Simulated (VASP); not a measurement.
# ScCu (P1) in VASP: a series of runs

ScCu is run at these levels: PBEsol; tasks: single point.

Everything below comes from runs of VASP 6.6.1. Logs are shortened: lines on timing, memory, paths and dates and some standing lists are left out, and cuts for length are marked.

### 1 The cell of the first run

The typed cell holds 2 atoms: a = 3.293 Å, b = 3.239 Å, c = 3.243 Å, α = 89.12°, β = 89.56°, γ = 88.78°.

### 2 Single point, PBEsol

The input, INCAR:

```
PREC = Accurate
ENCUT = 520
EDIFF = 1E-6
ISMEAR = 0
SIGMA = 0.1
LREAL = F
LASPH = T
NELM = 80
ALGO = Normal
ISIF = 2
LWAVE = F
LCHARG = F
GGA = PS
NBANDS = 18
```

The input, KPOINTS:

```
regular mesh
0
Gamma
  1 1 1
```

The input, POSCAR:

```
ScCu
1.0
    3.2927712731      0.0346521253      0.0122906116
    0.0346521253      3.2389710145      0.0248487126
    0.0122906116      0.0248487126      3.2426998192
Sc Cu
1 1
Direct
    0.4650332903      0.5402134324      0.4794040971
    0.0157533731      0.0126924142     -0.0048933080
```

Potentials or basis: VASP PAW PBE potentials, release 64 (Sc_sv, Cu).

Command:

```bash
cat potpaw_PBE.64/Sc_sv/POTCAR potpaw_PBE.64/Cu/POTCAR > POTCAR
mpirun -np 1 vasp_gam > vasp.out
```

OUTCAR:

```text
PREC = Accurate
   ENCUT = 520
   EDIFF = 1E-6
   ISMEAR = 0
   LREAL = F
   LASPH = T
   NELM = 80
   ISIF = 2
   GGA = PS

 ion  position               nearest neighbor table
   1  0.465  0.540  0.479-   2 2.62   2 2.70   2 2.79   2 2.81   2 2.85   2 2.93   2 2.94   2 2.97

   2  0.016  0.013  0.995-   1 2.62   1 2.70   1 2.79   1 2.81   1 2.85   1 2.93   1 2.94   1 2.97

  LATTYP: Found a triclinic cell.
 ALAT       =     4.5481477497
 B/A-ratio  =     0.7122133802
 C/A-ratio  =     1.0122892240
 COS(alpha) =     0.0043689572
 COS(beta)  =     0.5014284942
 COS(gamma) =     0.7012521701

  Lattice vectors:

 A1 = (   0.0223615137,   3.2141223019,  -3.2178511066)
 A2 = (   0.0346521253,   3.2389710145,   0.0248487126)
 A3 = (   3.2804806615,   0.0098034127,  -3.2304092076)

Analysis of symmetry for initial positions (statically):
=====================================================================
 Subroutine PRICEL returns:
 Original cell was already a primitive cell.

 Routine SETGRP: Setting up the symmetry group for a
 triclinic supercell.

 Subroutine GETGRP returns: Found  1 space group operations
 (whereof  1 operations were pure point group operations)
 out of a pool of  2 trial point group operations.

The static configuration has the point symmetry C_1 .

Analysis of symmetry for dynamics (positions and initial velocities):
=====================================================================
 Subroutine PRICEL returns:
 Original cell was already a primitive cell.

 Routine SETGRP: Setting up the symmetry group for a
 triclinic supercell.

 Subroutine GETGRP returns: Found  1 space group operations
 (whereof  1 operations were pure point group operations)
 out of a pool of  2 trial point group operations.

The dynamic configuration has the point symmetry C_1 .

 Subroutine INISYM returns: Found  1 space group operations
 (whereof  1 operations are pure point group operations),
 and found     1 'primitive' translations

----------------------------------------------------------------------------------------

                                     Primitive cell

  volume of cell :      34.5776

  direct lattice vectors                    reciprocal lattice vectors
     3.292771273  0.034652125  0.012290612     0.303733865 -0.003240855 -0.001126390
     0.034652125  3.238971015  0.024848713    -0.003240855  0.308792759 -0.002353986
     0.012290612  0.024848713  3.242699819    -0.001126390 -0.002353986  0.308407313

  length of vectors
     3.292976539  3.239251682  3.242818317     0.303753243  0.308818737  0.308418353

  position of ions in fractional coordinates (direct lattice)
     0.465033290  0.540213432  0.479404097
     0.015753373  0.012692414  0.995106692

  ion indices of the primitive-cell ions
   primitive index   ion index
                 1           1
                 2           2

----------------------------------------------------------------------------------------

 KPOINTS: regular mesh

Automatic generation of k-mesh.
 Grid dimensions read from file:
 generate k-points for:    1    1    1

 Generating k-lattice:

  Cartesian coordinates                     Fractional coordinates (reciprocal lattice)
     0.303733865 -0.003240855 -0.001126390     1.000000000 -0.000000000  0.000000000
    -0.003240855  0.308792759 -0.002353986    -0.000000000  1.000000000 -0.000000000
    -0.001126390 -0.002353986  0.308407313    -0.000000000 -0.000000000  1.000000000

  Length of vectors
     0.303753243  0.308818737  0.308418353

  Shift w.r.t. Gamma in fractional coordinates (k-lattice)
     0.000000000  0.000000000  0.000000000

 Subroutine IBZKPT returns following result:
 ===========================================

 Found      1 irreducible k-points:

 Following reciprocal coordinates:
            Coordinates               Weight
  0.000000  0.000000  0.000000      1.000000
   k-points           NKPTS =      1   k-points in BZ     NKDIM =      1   number of bands    NBANDS=     18
   number of dos      NEDOS =    301   number of ions     NIONS =      2
   total plane-waves  NPLWV =  13824
   dimension x,y,z NGX =    24 NGY =   24 NGZ =   24
   dimension x,y,z NGXF=    48 NGYF=   48 NGZF=   48
   ions per type =               1   1
   NGX,Y,Z   is equivalent  to a cutoff of  12.12, 12.32, 12.30 a.u.
   NGXF,Y,Z  is equivalent  to a cutoff of  24.23, 24.63, 24.61 a.u.
 SYSTEM =  unknown system
   PREC   = accura    normal or accurate (medium, high low for compatibility)
   ISTART =      0    job   : 0-new  1-cont  2-samecut
   ICHARG =      2    charge: 1-file 2-atom 10-const
   ISPIN  =      1    spin polarized calculation?
   LNONCOLLINEAR =      F non collinear calculations
   LSORBIT =      F    spin-orbit coupling
   LASPH  =      T    aspherical Exc in radial PAW
   ENCUT  =  520.0 eV  38.22 Ry    6.18 a.u.   6.12  6.02  6.03*2*pi/ulx,y,z
   NELM   =     80;   NELMIN=  2; NELMDL= -5     # of ELM steps
   EDIFF  = 0.1E-05   stopping-criterion for ELM
   LREAL  =      F    real-space projection
   EDIFFG = 0.1E-04   stopping-criterion for IOM
   NSW    =      0    number of steps for IOM
   IBRION =     -1    ionic relax: 0-MD 1-quasi-New 2-CG
   NFREE  =      0    steps in history (QN), initial steepest desc. (CG)
   ISIF   =      2    stress and relaxation
   ISYM   =      2    0-nonsym 1-usesym 2-fastsym
   POTIM  = 0.5000    time-step for ionic-motion
   TEBEG  =    0.0;   TEEND  =   0.0 temperature during run
   PSTRESS=    0.0 pullay stress
   NELECT =      22.0000    total number of electrons
   NUPDOWN=      -1.0000    fix difference up-down
   EMIN   =  10.00;   EMAX   =-10.00  energy-range for DOS
   EFERMI =   0.00;   METHOD = LEGACY
   ISMEAR =     0;   SIGMA  =   0.10  broadening in eV -4-tet -1-fermi 0-gaus
   EFERMI_NEDOS =   21; number of points for ismear=-14 and -15
   IALGO  =     38    algorithm
   IMIX   =      4    mixing-type and parameters
     AMIX     =   0.40;   BMIX     =  1.00
     AMIX_MAG =   1.60;   BMIX_MAG =  1.00
  volume/ion in A,a.u.               =      17.29       116.67
  Fermi-wavevector in a.u.,A,eV,Ry     =   1.408048  2.660824 26.974888  1.982598
  Thomas-Fermi vector in A             =   2.530245
   LORBIT       =      0    0 simple, 1 ext, 2 COOP (PROOUT), +10 PAW based schemes
   GGA     = PS    functional components
   LHFCALC =     F    Hartree Fock is set to
   AEXX    =    0.0000 exact exchange contribution
   IVDW    =     0    specifies the selected vdW correction
   LEPSILON=     F    determine dielectric tensor
   LRPA    =     F    only Hartree local field effects (RPA)
 non-spin polarized calculation
 Gauss-broadening in eV      SIGMA  =   0.10
  energy-cutoff  :      520.00
  volume of cell :       34.58
 maximum number of plane-waves:       466
   NGX = 13   NGY = 13   NGZ = 13

 number of electron      22.0000003 magnetization

 Free energy of the ion-electron system (eV)
  ---------------------------------------------------
  ext. energy  EPLUGINS =         0.00000000
  ---------------------------------------------------
  free energy    TOTEN  =       -14.65004327 eV

  energy without entropy =      -14.53802384  energy(sigma->0) =      -14.59403355

 E-fermi :   6.8442     XC(G=0): -11.1139

 val. band max:        6.8356971885   @ k =   0.0000   0.0000   0.0000
 cond. band min:       6.8527618601   @ k =   0.0000   0.0000   0.0000
 fundamental gap:      0.0170646717
 Fermi energy:         6.8442295243

 k-point     1 :       0.0000    0.0000    0.0000
  band No.  band energies     occupation
      1     -41.8394      2.00000
      2     -20.6075      2.00000
      3     -20.5841      2.00000
      4     -20.5222      2.00000
      5      -1.8378      2.00000
      6       1.1793      2.00000
[... 10 lines left out ...]
     17      12.2450      0.00000
     18      12.3059      0.00000

------------------------ aborting loop because EDIFF is reached ----------------------------------------

  FORCE on cell =-STRESS in cart. coord.  units (eV):
  Direction    XX          YY          ZZ          XY          YZ          ZX
  --------------------------------------------------------------------------------------
  -------------------------------------------------------------------------------------
  Total       -3.2860522     -3.7034751     -3.7472787     -0.3079957     -0.1962654     -0.0568125
  in kB     -152.2614576   -171.6030291   -173.6327011    -14.2711891     -9.0940901     -2.6324436
  external PRESSURE =    -165.8323959 kB  Pullay stress =       0.0000000 kB

 VOLUME and BASIS-vectors are now :
 -----------------------------------------------------------------------------
  energy-cutoff  :      520.00
  volume of cell :       34.58
      direct lattice vectors                 reciprocal lattice vectors
     3.292771273  0.034652125  0.012290612     0.303733865 -0.003240855 -0.001126390
     0.034652125  3.238971015  0.024848713    -0.003240855  0.308792759 -0.002353986
     0.012290612  0.024848713  3.242699819    -0.001126390 -0.002353986  0.308407313

 POSITION                                       TOTAL-FORCE (eV/Angst)
 -----------------------------------------------------------------------------------
      1.55586      1.77776      1.57370        -0.222481      0.022463     -0.006366
      0.06454      0.06638      3.22734         0.222481     -0.022463      0.006366
 -----------------------------------------------------------------------------------
    total drift:                               -0.000566     -0.000806     -0.000282

  FREE ENERGIE OF THE ION-ELECTRON SYSTEM (eV)
  ---------------------------------------------------
  free  energy   TOTEN  =       -14.6500432677 eV

  energy  without entropy=      -14.5380238366  energy(sigma->0) =      -14.59403355
```

Run time: 4.9 s. Hardware: 1 thread of Intel Xeon 8259CL, shared host; peak memory 0.13 GiB.

Results:

```yaml
Free_energy: -14.6500 eV
Pressure: -16.6 GPa
Largest_force: 0.224 eV/Å
```

Forces on the atoms (eV/Å):
```
Sc  -0.222  0.022 -0.006
Cu   0.222 -0.022  0.006
```

Caveat: the k points lie up to 1.94 Å⁻¹ apart, too coarse for converged energies, forces and pressures; the PAW data sets were made with another functional, which shifts forces and pressure a little.

[end of part 1 of 2]
